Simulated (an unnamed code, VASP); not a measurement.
## Cross-check of C (amorphous carbon) between VASP and the unnamed code

One calculation is typed for both programs; each brings its own data sets. How far apart do they land? Of the first pair: The structure shown is the start of the unnamed-code relaxation below; VASP solves that cell, so the two are compared at the walk's first step.

Method: plane waves, with VASP 6.6.1 beside it; PBE, in the unnamed code.

## (1) Starting point

The cell holds 106 atoms: 106 C. Cell: a = 10.737 Å, b = 10.737 Å, c = 10.737 Å, α = 90.0°, β = 90.0°, γ = 90.0°. As first built, before any earlier steps moved the atoms or strained the cell (in the runner's words): 106 atoms (106 C) placed at random at 1.71 g/cm^3, melted at 6000 K for 10 ps at fixed volume with the LCBOP (Los and Fasolino, Phys. Rev. B 68, 024107 (2003)). Quenched from 6000 K to 100 K at 500 K/ps and fixed volume, held 5 ps, then minimised at fixed cell.

## (2) the unnamed code: relaxation, PBE

The unnamed code runs on its default PAW (the set named soft_2) files.

The two programs are compared at the cell with which this relaxation starts, whose forces are those of its first step.

File input.yaml:

```yaml
crystal:
  lattice:
    - [10.737, 0.0, 0.0]
    - [0.0, 10.737, 0.0]
    - [0.0, 0.0, 10.737]
  atoms:
    - { symbol: C, position: [0.78074, 0.09381, 0.43231] }
    - { symbol: C, position: [0.68965, 0.78857, 0.04039] }
    - { symbol: C, position: [0.88071, 0.1722, 0.83285] }
    - { symbol: C, position: [0.50339, 0.86623, 0.42715] }
    - { symbol: C, position: [0.42832, 0.2101, 0.78701] }
    - { symbol: C, position: [0.15556, 0.45285, 0.28418] }
    - { symbol: C, position: [0.0753, 0.08836, 0.72281] }
    - { symbol: C, position: [0.22584, 0.22234, 0.91361] }
    - { symbol: C, position: [0.42869, 0.39411, 0.50725] }
    - { symbol: C, position: [0.30385, 0.21686, 0.031] }
    - { symbol: C, position: [0.03057, 0.6264, 0.37998] }
    - { symbol: C, position: [0.3799, 0.93518, 0.21481] }
    - { symbol: C, position: [0.24089, 0.24786, 0.36168] }
    - { symbol: C, position: [0.73047, 0.13734, 0.65808] }
    - { symbol: C, position: [0.69868, 0.85902, 0.92196] }
    - { symbol: C, position: [0.69472, 0.55436, 0.36798] }
    - { symbol: C, position: [0.25247, 0.38585, 0.35245] }
    - { symbol: C, position: [0.95791, 0.51219, 0.58368] }
    - { symbol: C, position: [0.6077, 0.08867, 0.2729] }
    - { symbol: C, position: [0.09227, 0.25834, 0.89526] }
    - { symbol: C, position: [0.10198, 0.85758, 0.64747] }
    - { symbol: C, position: [0.9076, 0.62509, 0.31391] }
    - { symbol: C, position: [0.40511, 0.90524, 0.8645] }
    - { symbol: C, position: [0.47305, 0.37228, 0.94904] }
    - { symbol: C, position: [0.53667, 0.47506, 0.53962] }
    - { symbol: C, position: [0.95785, 0.45001, 0.14282] }
    - { symbol: C, position: [0.87861, 0.50737, 0.23914] }
    - { symbol: C, position: [0.08005, 0.25261, 0.18965] }
    - { symbol: C, position: [0.77828, 0.67044, 0.35924] }
    - { symbol: C, position: [0.63465, 0.82854, 0.46529] }
[... 70 atom lines left out ...]
    - { symbol: C, position: [0.77973, 0.451, 0.32125] }
    - { symbol: C, position: [0.44293, 0.54032, 0.34755] }
    - { symbol: C, position: [0.50321, 0.49047, 0.00517] }
    - { symbol: C, position: [0.56803, 0.53882, 0.41524] }
    - { symbol: C, position: [0.60965, 0.62835, 0.71375] }
    - { symbol: C, position: [0.50656, 0.10047, 0.76947] }
kpoints:
  mp_grid: { grid: [1, 1, 1] }
hamiltonian:
  xc: pbe
scf:
  occupations: { method: fermi_dirac, width: 0.05 }
output:
  forces: true
relax:
  f_tol: 0.05
  max_steps: 150
  cell: {}
```

Started as:

```console
$ dft run input.yaml --threads 4 --pin off --max-ram 8192MiB --backend cpu --events-out ev --progress --plain --runs-dir out
```

Numbers of over 12 decimals in the logs are rounded to 6 here.

Log:

```text
Engine: dft, x86_64-unknown-linux-gnu
Pseudopotentials: kind: paw
Pseudopotential: C, paw, valence charge 4, recommended cutoff 420 eV (normal), C.paw
Functional definition: PBE
  parameter kappa = 0.804
  parameter beta = 0.066725
  exchange = pbe_x(kappa = kappa, mu = beta*pi^2/3)
  correlation = pbe_c(beta = beta)
Crystal: 106 atoms, lattice volume = 1237.795 Å³
Basis set: ecut = 420 eV, 24111 PW (Γ), exchange–correlation on 144×144×144 points (8 copies of the dense FFT grid, shifted against one another)
Bands: 318, of which v1, the nominal top of the filled ones, is band 212 counted from 1 (211 counted from 0)
Symmetry: 1 space group operations
Space group: P1 (ITA 1), of the structure as read, at distance tolerance 1.1e-4 Å
k-points: 1
Non-local potential: C, projectors of the file, l = 0: 2, l = 1: 2, l = 2: 1
PAW form: soft (Blöchl's): semilocal exchange-correlation on the pseudo side does not see the compensation charge
PAW one-centre angular grid: C, 110 points (default); XC on 64 Gauss nodes
Initial density: superposition of atomic densities (neutral atoms: chi_scale 0, normalization atom), corrected by the library's trained network
Initial wavefunctions: pseudopotential atomic-orbital guess
Functional: x = pbe(κ = 0.804, μ = 0.219515), c = pbe(β = 0.066725)
SCF iter   1: F=—  HF=-26490.094522 eV  |F-HF|=—  |Δ(HF+E_count)|=         —  Δρ=1.43e-2  dr2=4.66e0  ethr=1.77e-3  ⟨swp⟩=6.0  Hψ=1402  notcnv=0  defer=58
preconditioner: auto → LDOS  [metal: Δε(μ)=0.027 eV  Ē_g=13.057 eV  σ=0.050 eV  W_gap=0.14  n_scr=250 (ndim 8)  ℏωp=21.7 eV  f_vac=0.167  D(μ)=35.51/eV (n_scr^D=250)  β→1.0]
SCF iter   2: F=—  HF=-26489.659914 eV  |F-HF|=—  |Δ(HF+E_count)|=   4.35e-1  Δρ=6.21e-3  dr2=6.04e-1  ethr=1.10e-3  ⟨swp⟩=3.0  Hψ=534  notcnv=0  defer=79
SCF iter   3: F=—  HF=-26489.605068 eV  |F-HF|=—  |Δ(HF+E_count)|=   5.48e-2  Δρ=2.80e-3  dr2=1.71e-1  ethr=1.42e-4  ⟨swp⟩=2.0  Hψ=436  notcnv=0  defer=79
SCF iter   4: F=—  HF=-26489.592294 eV  |F-HF|=—  |Δ(HF+E_count)|=   1.28e-2  Δρ=1.30e-3  dr2=3.30e-2  ethr=4.03e-5  ⟨swp⟩=2.0  Hψ=274  notcnv=0  defer=79
SCF iter   5: F=—  HF=-26489.590579 eV  |F-HF|=—  |Δ(HF+E_count)|=   1.71e-3  Δρ=8.11e-4  dr2=1.38e-2  ethr=7.79e-6  ⟨swp⟩=2.0  Hψ=355  notcnv=0  defer=79
SCF iter   6: F=—  HF=-26489.589567 eV  |F-HF|=—  |Δ(HF+E_count)|=   1.01e-3  Δρ=4.20e-4  dr2=4.04e-3  ethr=3.25e-6  ⟨swp⟩=2.0  Hψ=381  notcnv=0  defer=79
SCF iter   7: F=—  HF=-26489.589338 eV  |F-HF|=—  |Δ(HF+E_count)|=   2.29e-4  Δρ=2.06e-4  dr2=8.98e-4  ethr=9.53e-7  ⟨swp⟩=2.0  Hψ=243  notcnv=0  defer=79
SCF iter   8: F=—  HF=-26489.589327 eV  |F-HF|=—  |Δ(HF+E_count)|=   1.06e-5  Δρ=9.55e-5  dr2=1.97e-4  ethr=2.12e-7  ⟨swp⟩=2.0  Hψ=331  notcnv=0  defer=79
SCF iter   9: F=—  HF=-26489.589329 eV  |F-HF|=—  |Δ(HF+E_count)|=   1.73e-6  Δρ=4.83e-5  dr2=4.59e-5  ethr=4.65e-8  ⟨swp⟩=2.0  Hψ=367  notcnv=0  defer=79
SCF iter  10: F=—  HF=-26489.590574 eV  |F-HF|=—  |Δ(HF+E_count)|=   1.25e-3  Δρ=2.07e-5  dr2=8.54e-6  ethr=1.08e-8  ⟨swp⟩=1.0  Hψ=318  notcnv=0  defer=79
SCF iter  11: F=—  HF=-26489.590574 eV  |F-HF|=—  |Δ(HF+E_count)|=   5.90e-8  Δρ=9.24e-6  dr2=1.88e-6  ethr=2.01e-9  ⟨swp⟩=2.0  Hψ=396  notcnv=0  defer=79
SCF iter  12: F=—  HF=-26489.590574 eV  |F-HF|=—  |Δ(HF+E_count)|=   6.27e-8  Δρ=4.08e-6  dr2=3.21e-7  ethr=4.44e-10  ⟨swp⟩=3.0  Hψ=463  notcnv=0  defer=79
SCF iter  13: F=-26489.590574 eV  HF=-26489.590574 eV  |F-HF|=5.35e-8  |Δ(HF+E_count)|=   9.76e-9  Δρ=1.82e-6  dr2=7.28e-8  ethr=2.36e-11  ⟨swp⟩=3.0  Hψ=751  notcnv=0
SCF 1 converged in 13 iterations: F = -26489.590574 eV  dr2 = 7.28e-8
  greatest PAW one-centre occupation: 0.679 electrons in one spin orbital (limit 2), on the C atom at site 34 (counted from 0), in its partial waves of l = 0
relax step   1: F+E_penalty+E_count = -26489.59057415 eV  Δ(F+E_penalty+E_count) = +0.000e0 eV  max|allowed force component| = 3.961e0 eV/Å  Δτ_max = 0.0000 Å  P = -16.549 GPa  Ω = 1237.795 Å³  (13 SCF iters, dr2 threshold 1.00e-7 eV, accepted)
Crystal: 106 atoms, lattice volume = 1146.499 Å³
Basis set: ecut = 420 eV, 22433 PW (Γ), exchange–correlation on 144×144×144 points (8 copies of the dense FFT grid, shifted against one another)
Initial density: handed on by an earlier stage of this run
Initial wavefunctions: those handed on with the density
iter 1 solved again at ethr=1.60e-3 eV; its pass at ethr=3.10e-3 eV (dr2=6.79e0 eV) is discarded
SCF iter   1: F=—  HF=-26504.493793 eV  |F-HF|=—  |Δ(HF+E_count)|=         —  Δρ=2.66e-2  dr2=6.83e0  ethr=1.60e-3  ⟨swp⟩=9.0  Hψ=1608  notcnv=0
preconditioner: auto → LDOS  [metal: Δε(μ)=0.021 eV  Ē_g=13.641 eV  σ=0.050 eV  W_gap=0.10  n_scr=250 (ndim 8)  ℏωp=22.6 eV  f_vac=0.135  D(μ)=32.97/eV (n_scr^D=250)  β→1.0]
SCF iter   2: F=—  HF=-26502.643688 eV  |F-HF|=—  |Δ(HF+E_count)|=    1.85e0  Δρ=9.92e-3  dr2=1.25e0  ethr=1.60e-3  ⟨swp⟩=2.0  Hψ=566  notcnv=0  defer=84
[...]
- [-0.162451, 10.177925, -0.037846]
    - [-0.100047, -0.037846, 9.917933]
  atoms:
    - { symbol: C, position: [0.788395, 0.098118, 0.435046] }
    - { symbol: C, position: [0.693992, 0.774810, 0.032962] }
    - { symbol: C, position: [0.889402, 0.168723, 0.841210] }
    - { symbol: C, position: [0.524334, 0.888361, 0.429353] }
    - { symbol: C, position: [0.421587, 0.206667, 0.726656] }
    - { symbol: C, position: [0.146569, 0.442661, 0.295895] }
    - { symbol: C, position: [0.076676, 0.071745, 0.718366] }
    - { symbol: C, position: [0.233891, 0.231167, 0.897520] }
    - { symbol: C, position: [0.424338, 0.384419, 0.526232] }
    - { symbol: C, position: [0.315242, 0.236576, 0.021605] }
    - { symbol: C, position: [0.016578, 0.637729, 0.347334] }
    - { symbol: C, position: [0.393679, 0.964946, 0.228521] }
    - { symbol: C, position: [0.245455, 0.232692, 0.378639] }
    - { symbol: C, position: [0.740212, 0.132878, 0.658216] }
    - { symbol: C, position: [0.731994, 0.841857, 0.909558] }
    - { symbol: C, position: [0.683078, 0.579559, 0.371375] }
    - { symbol: C, position: [0.245501, 0.373734, 0.365614] }
    - { symbol: C, position: [0.944691, 0.508568, 0.557070] }
    - { symbol: C, position: [0.649568, 0.148275, 0.290426] }
    - { symbol: C, position: [0.100134, 0.251079, 0.889593] }
    - { symbol: C, position: [0.097272, 0.838952, 0.649998] }
    - { symbol: C, position: [0.889934, 0.634080, 0.292258] }
    - { symbol: C, position: [0.402634, 0.876738, 0.867847] }
    - { symbol: C, position: [0.466323, 0.391077, 0.909770] }
[...]
- { symbol: C, position: [0.285309, 0.177231, 0.777593] }
    - { symbol: C, position: [0.138364, 0.587026, 0.292158] }
    - { symbol: C, position: [0.750039, 0.465947, 0.325800] }
    - { symbol: C, position: [0.424480, 0.544776, 0.353150] }
    - { symbol: C, position: [0.478969, 0.504383, -0.021383] }
    - { symbol: C, position: [0.549519, 0.554351, 0.424032] }
    - { symbol: C, position: [0.623809, 0.627265, 0.724089] }
    - { symbol: C, position: [0.511342, 0.083432, 0.745318] }
```

It took 4.8 min on 4 threads of AMD EPYC 7R43 (Zen 3), shared host; peak memory 1.4 GiB.

The column dr2 measures how far the density is from self-consistency, as an energy; F and HF (Harris–Foulkes) agree once it is small.

## (3) VASP: single point, PBE, start cell, pair 1

The same cell, functional, mesh and smearing now go to VASP, with its own data sets.

Lines of VASP's logs that name or quote its potential files are left out.

File INCAR:

```
SYSTEM = C
PREC = Accurate
ENCUT = 520
EDIFF = 1E-06
NELM = 120
ISMEAR = -1
SIGMA = 0.05
LREAL = Auto
ALGO = Normal
GGA = PE
NBANDS = 288
LORBIT = 11
LWAVE = .FALSE.
LCHARG = .FALSE.
ISIF = 2
LASPH = .TRUE.
GGA_COMPAT = .FALSE.
EFERMI = MIDGAP
NCORE = 2
```

File POSCAR:

```
C
1.0
   10.7370000000      0.0000000000      0.0000000000
    0.0000000000     10.7370000000      0.0000000000
    0.0000000000      0.0000000000     10.7370000000
C
106
Direct
    0.7807394989      0.0938064636      0.4323088386
    0.6896526031      0.7885722269      0.0403930334
    0.8807115582      0.1721989383      0.8328490267
    0.5033901462      0.8662289280      0.4271491106
    0.4283226227      0.2100959300      0.7870075440
    0.1555555556      0.4528546149      0.2841762131
    0.0753003632      0.0883580143      0.7228089783
    0.2258358946      0.2223432989      0.9136071528
    0.4286858527      0.3941138121      0.5072459719
    0.3038465121      0.2168575952      0.0309956226
    0.0305671975      0.6264040235      0.3799757847
    0.3799012760      0.9351774239      0.2148086058
    0.2408866536      0.2478625314      0.3616838968
    0.7304740617      0.1373381764      0.6580795380
    0.6986774704      0.8590202105      0.9219614417
    0.6947191953      0.5543634162      0.3679798826
    0.2524727578      0.3858526590      0.3524541306
    0.9579118935      0.5121914874      0.5836825929
    0.6077023377      0.0886653628      0.2728974574
    0.0922697215      0.2583403185      0.8952593834
    0.1019837944      0.8575766043      0.6474713607
    0.9075998882      0.6250908075      0.3139145013
    0.4051131601      0.9052435503      0.8644966005
    0.4730464748      0.3722827605      0.9490360436
    0.5366675980      0.4750582099      0.5396200056
    0.9578466983      0.4500139704      0.1428238800
    0.8786066872      0.5073670485      0.2391356990
    0.0800502934      0.2526124616      0.1896526031
    0.7782807116      0.6704386700      0.3592437366
    0.6346465493      0.8285368352      0.4652882556
[... 70 atom lines left out ...]
    0.7797336314      0.4510012108      0.3212536090
    0.4429263295      0.5403185247      0.3475458694
    0.5032131880      0.4904721989      0.0051690416
    0.5680264506      0.5388190370      0.4152370308
    0.6096488777      0.6283505635      0.7137468567
    0.5065567663      0.1004656794      0.7694700568
```

File KPOINTS:

```
Automatic mesh
0
Gamma
1 1 1
0 0 0
```

Potentials, in the order of the species: C (PBE family, release 64).

Started as:

```console
$ mpirun -np 8 vasp_gam
```

Log:

```text
[banner, memory and clock lines left out]
running    8 mpi-ranks, on    1 nodes
[...]
LDA part: xc-table for (Slater+PW92), standard interpolation
 POSCAR, INCAR and KPOINTS ok, starting setup
[...]
entering main loop
       N       E                     dE             d eps       ncg     rms          rms(c)
DAV:   1     0.307167661249E+04    0.30717E+04   -0.23492E+05   576   0.142E+03
DAV:   2    -0.584718019550E+03   -0.36564E+04   -0.34584E+04   752   0.324E+02
DAV:   3    -0.900600940550E+03   -0.31588E+03   -0.30514E+03   688   0.952E+01
DAV:   4    -0.911265991763E+03   -0.10665E+02   -0.10567E+02   728   0.186E+01
[...]
DAV:  22    -0.868038804515E+03    0.42477E-06   -0.22847E-05   592   0.973E-03    0.996E-03
DAV:  23    -0.868038803385E+03    0.11296E-05   -0.79922E-06   544   0.525E-03    0.536E-03
DAV:  24    -0.868038803407E+03   -0.21359E-07   -0.24575E-06   400   0.291E-03
   1 F= -.86803880E+03 E0= -.86786400E+03  d E =-.349598E+00
```

Hardware: 8 MPI ranks of AMD EPYC 7R43 (Zen 3), shared host.

From OUTCAR (step 3):

```text
  FREE ENERGIE OF THE ION-ELECTRON SYSTEM (eV)
  ---------------------------------------------------
  free  energy   TOTEN  =      -868.0388034067 eV

  energy  without entropy=     -867.6892058431  energy(sigma->0) =     -867.86400462
```

The run ends at a pressure of -16.32 GPa, with forces up to 4.6 eV/Å.

## (4) Comparison

Known differences besides the potentials themselves: the cutoff is 420 eV in the unnamed code and 520 eV in VASP (PREC = Accurate, projectors in real space). Total energies have different zeros and are not compared.

Forces on 10 of the 106 atoms, those with the largest forces and the largest differences (eV/Å; atoms numbered as in POSCAR):

| atom | unnamed code x, y, z | VASP x, y, z |
| --- | --- | --- |
| C16 | 2.905, 2.597, -0.318 | 2.899, 2.588, -0.321 |
| C18 | -1.114, -1.487, -3.299 | -1.109, -1.474, -3.302 |
| C45 | 0.711, 0.354, -3.961 | 0.710, 0.353, -3.960 |
| C46 | -1.986, -2.445, 1.118 | -1.950, -2.437, 1.101 |
| C53 | 2.941, -1.825, 2.997 | 2.947, -1.820, 3.005 |
| C56 | 1.455, 3.635, 2.458 | 1.444, 3.623, 2.455 |
| C60 | -3.240, 2.397, 1.989 | -3.238, 2.386, 1.977 |
| C72 | 0.217, 1.134, 1.166 | 0.237, 1.165, 1.155 |
| C88 | 1.517, 1.994, -3.516 | 1.516, 1.994, -3.515 |
| C90 | 0.554, 0.470, -0.816 | 0.578, 0.446, -0.812 |

The forces differ by 9.8 meV/Å r.m.s., which is 0.7 % of the r.m.s. force of 1.312 eV/Å (both taken over all components).

## (5) the unnamed code: relaxation, PBE

This run makes the geometry at which the two programs are then compared. The cell compared in this pair holds 1056.10 Å³, against 1237.80 Å³ for the pair before.

The structure compared here is the end of the unnamed-code relaxation.

This is the run of step 2 again, met here at its other cell.

## (6) VASP: single point, PBE, relaxed cell, pair 2

The same cell, functional, mesh and smearing now go to VASP, with its own data sets.

INCAR, as its differences from that of step 3:

```diff
@@ -2,3 +2,3 @@
 PREC = Accurate
-ENCUT = 520
+ENCUT = 600
 EDIFF = 1E-06
```

File POSCAR:

```
C
1.0
   10.4659820000     -0.1624510000     -0.1000470000
   -0.1624510000     10.1779250000     -0.0378460000
   -0.1000470000     -0.0378460000      9.9179330000
C
106
Direct
    0.7883900000      0.0981200000      0.4350500000
    0.6939900000      0.7748100000      0.0329600000
    0.8894000000      0.1687200000      0.8412100000
    0.5243300000      0.8883600000      0.4293500000
    0.4215900000      0.2066700000      0.7266600000
    0.1465700000      0.4426600000      0.2958900000
    0.0766800000      0.0717500000      0.7183700000
    0.2338900000      0.2311700000      0.8975200000
    0.4243400000      0.3844200000      0.5262300000
    0.3152400000      0.2365800000      0.0216000000
    0.0165800000      0.6377300000      0.3473300000
    0.3936800000      0.9649500000      0.2285200000
    0.2454500000      0.2326900000      0.3786400000
    0.7402100000      0.1328800000      0.6582200000
    0.7319900000      0.8418600000      0.9095600000
    0.6830800000      0.5795600000      0.3713700000
    0.2455000000      0.3737300000      0.3656100000
    0.9446900000      0.5085700000      0.5570700000
    0.6495700000      0.1482800000      0.2904300000
    0.1001300000      0.2510800000      0.8895900000
    0.0972700000      0.8389500000      0.6500000000
    0.8899300000      0.6340800000      0.2922600000
    0.4026300000      0.8767400000      0.8678500000
    0.4663200000      0.3910800000      0.9097700000
    0.5248000000      0.4854400000      0.5473700000
    0.9457500000      0.4280400000      0.1580100000
    0.8604400000      0.5045900000      0.2439300000
    0.0772200000      0.2328000000      0.2002500000
    0.7729300000      0.6872100000      0.3519900000
    0.6497400000      0.8491700000      0.4584300000
[... 70 atom lines left out ...]
    0.7500400000      0.4659500000      0.3258000000
    0.4244800000      0.5447800000      0.3531500000
    0.4789700000      0.5043800000      0.9786200000
    0.5495200000      0.5543500000      0.4240300000
    0.6238100000      0.6272700000      0.7240900000
    0.5113400000      0.0834300000      0.7453200000
```

KPOINTS is that of step 3.

Started as:

```console
$ mpirun -np 8 vasp_gam
```

Log:

```text
[... set-up lines as in an earlier step ...]
 entering main loop
       N       E                     dE             d eps       ncg     rms          rms(c)
DAV:   1     0.331116460936E+04    0.33112E+04   -0.26256E+05   584   0.162E+03
DAV:   2    -0.622217513544E+03   -0.39334E+04   -0.37132E+04   752   0.350E+02
DAV:   3    -0.938358767042E+03   -0.31614E+03   -0.30734E+03   688   0.986E+01
DAV:   4    -0.948171368981E+03   -0.98126E+01   -0.97332E+01   720   0.186E+01
[...]
DAV:  17    -0.891147586168E+03   -0.11520E-04   -0.31059E-05   608   0.118E-02    0.839E-03
DAV:  18    -0.891147588008E+03   -0.18400E-05   -0.86565E-06   592   0.634E-03    0.325E-03
DAV:  19    -0.891147588652E+03   -0.64485E-06   -0.13465E-06   464   0.254E-03
   1 F= -.89114759E+03 E0= -.89110218E+03  d E =-.908204E-01
```

OUTCAR, selected parts (step 6):

```text
  FREE ENERGIE OF THE ION-ELECTRON SYSTEM (eV)
  ---------------------------------------------------
  free  energy   TOTEN  =      -891.1475886524 eV

  energy  without entropy=     -891.0567682729  energy(sigma->0) =     -891.10217846
```

The run ends at a pressure of -0.03 GPa, with forces up to 0.054 eV/Å.

## (7) Side by side

What differs besides the data sets and the points named for the pairs above, as far as they apply: the cutoff is 420 eV in the unnamed code and 600 eV in VASP (PREC = Accurate, projectors in real space). Total energies have different zeros and are not compared.

Both answers:

| quantity | unnamed code | VASP | difference |
| --- | --- | --- | --- |
| pressure (GPa) | 0.01 | -0.03 | +0.04 |
| gap on the k mesh (eV) | 0.210 | 0.210 | 0.000 |

The largest component of a force difference here is 45 meV/Å. A gap on the mesh is an upper bound, since the band edges may lie between its points.

## (8) Summary of results

```yaml
r_m_s_force_difference_single_point_pbe_start_cell_pair_1: 0.75 % of the r.m.s. force
r_m_s_force_difference_single_point_pbe_relaxed_cell_pair_2: 14 meV/Å
```

What this shows: The r.m.s. force difference is 14 meV/Å (single point, PBE, relaxed cell, pair 2), beyond the 12 meV/Å picked in this series as the mark of a large difference. What causes the difference of the single point, PBE, relaxed cell, pair 2 pair stays open here. How closely two codes agree says nothing of how well the functional describes the real material.

[Lines on the potential files, build, host, timing and source positions are cut from VASP's logs without a mark.]

[Logs are printed without paths, hosts, clocks, repeated set-up lines and the standing remarks that a program may print on its own settings, such as how far it seeks lower states.]

[Hosts, paths, dates, database ids (printed as entryN), source tags and the programs' standing remarks are cut or masked in the printed files.]

[VASP runs that did not converge can be left out without a line of their own.]
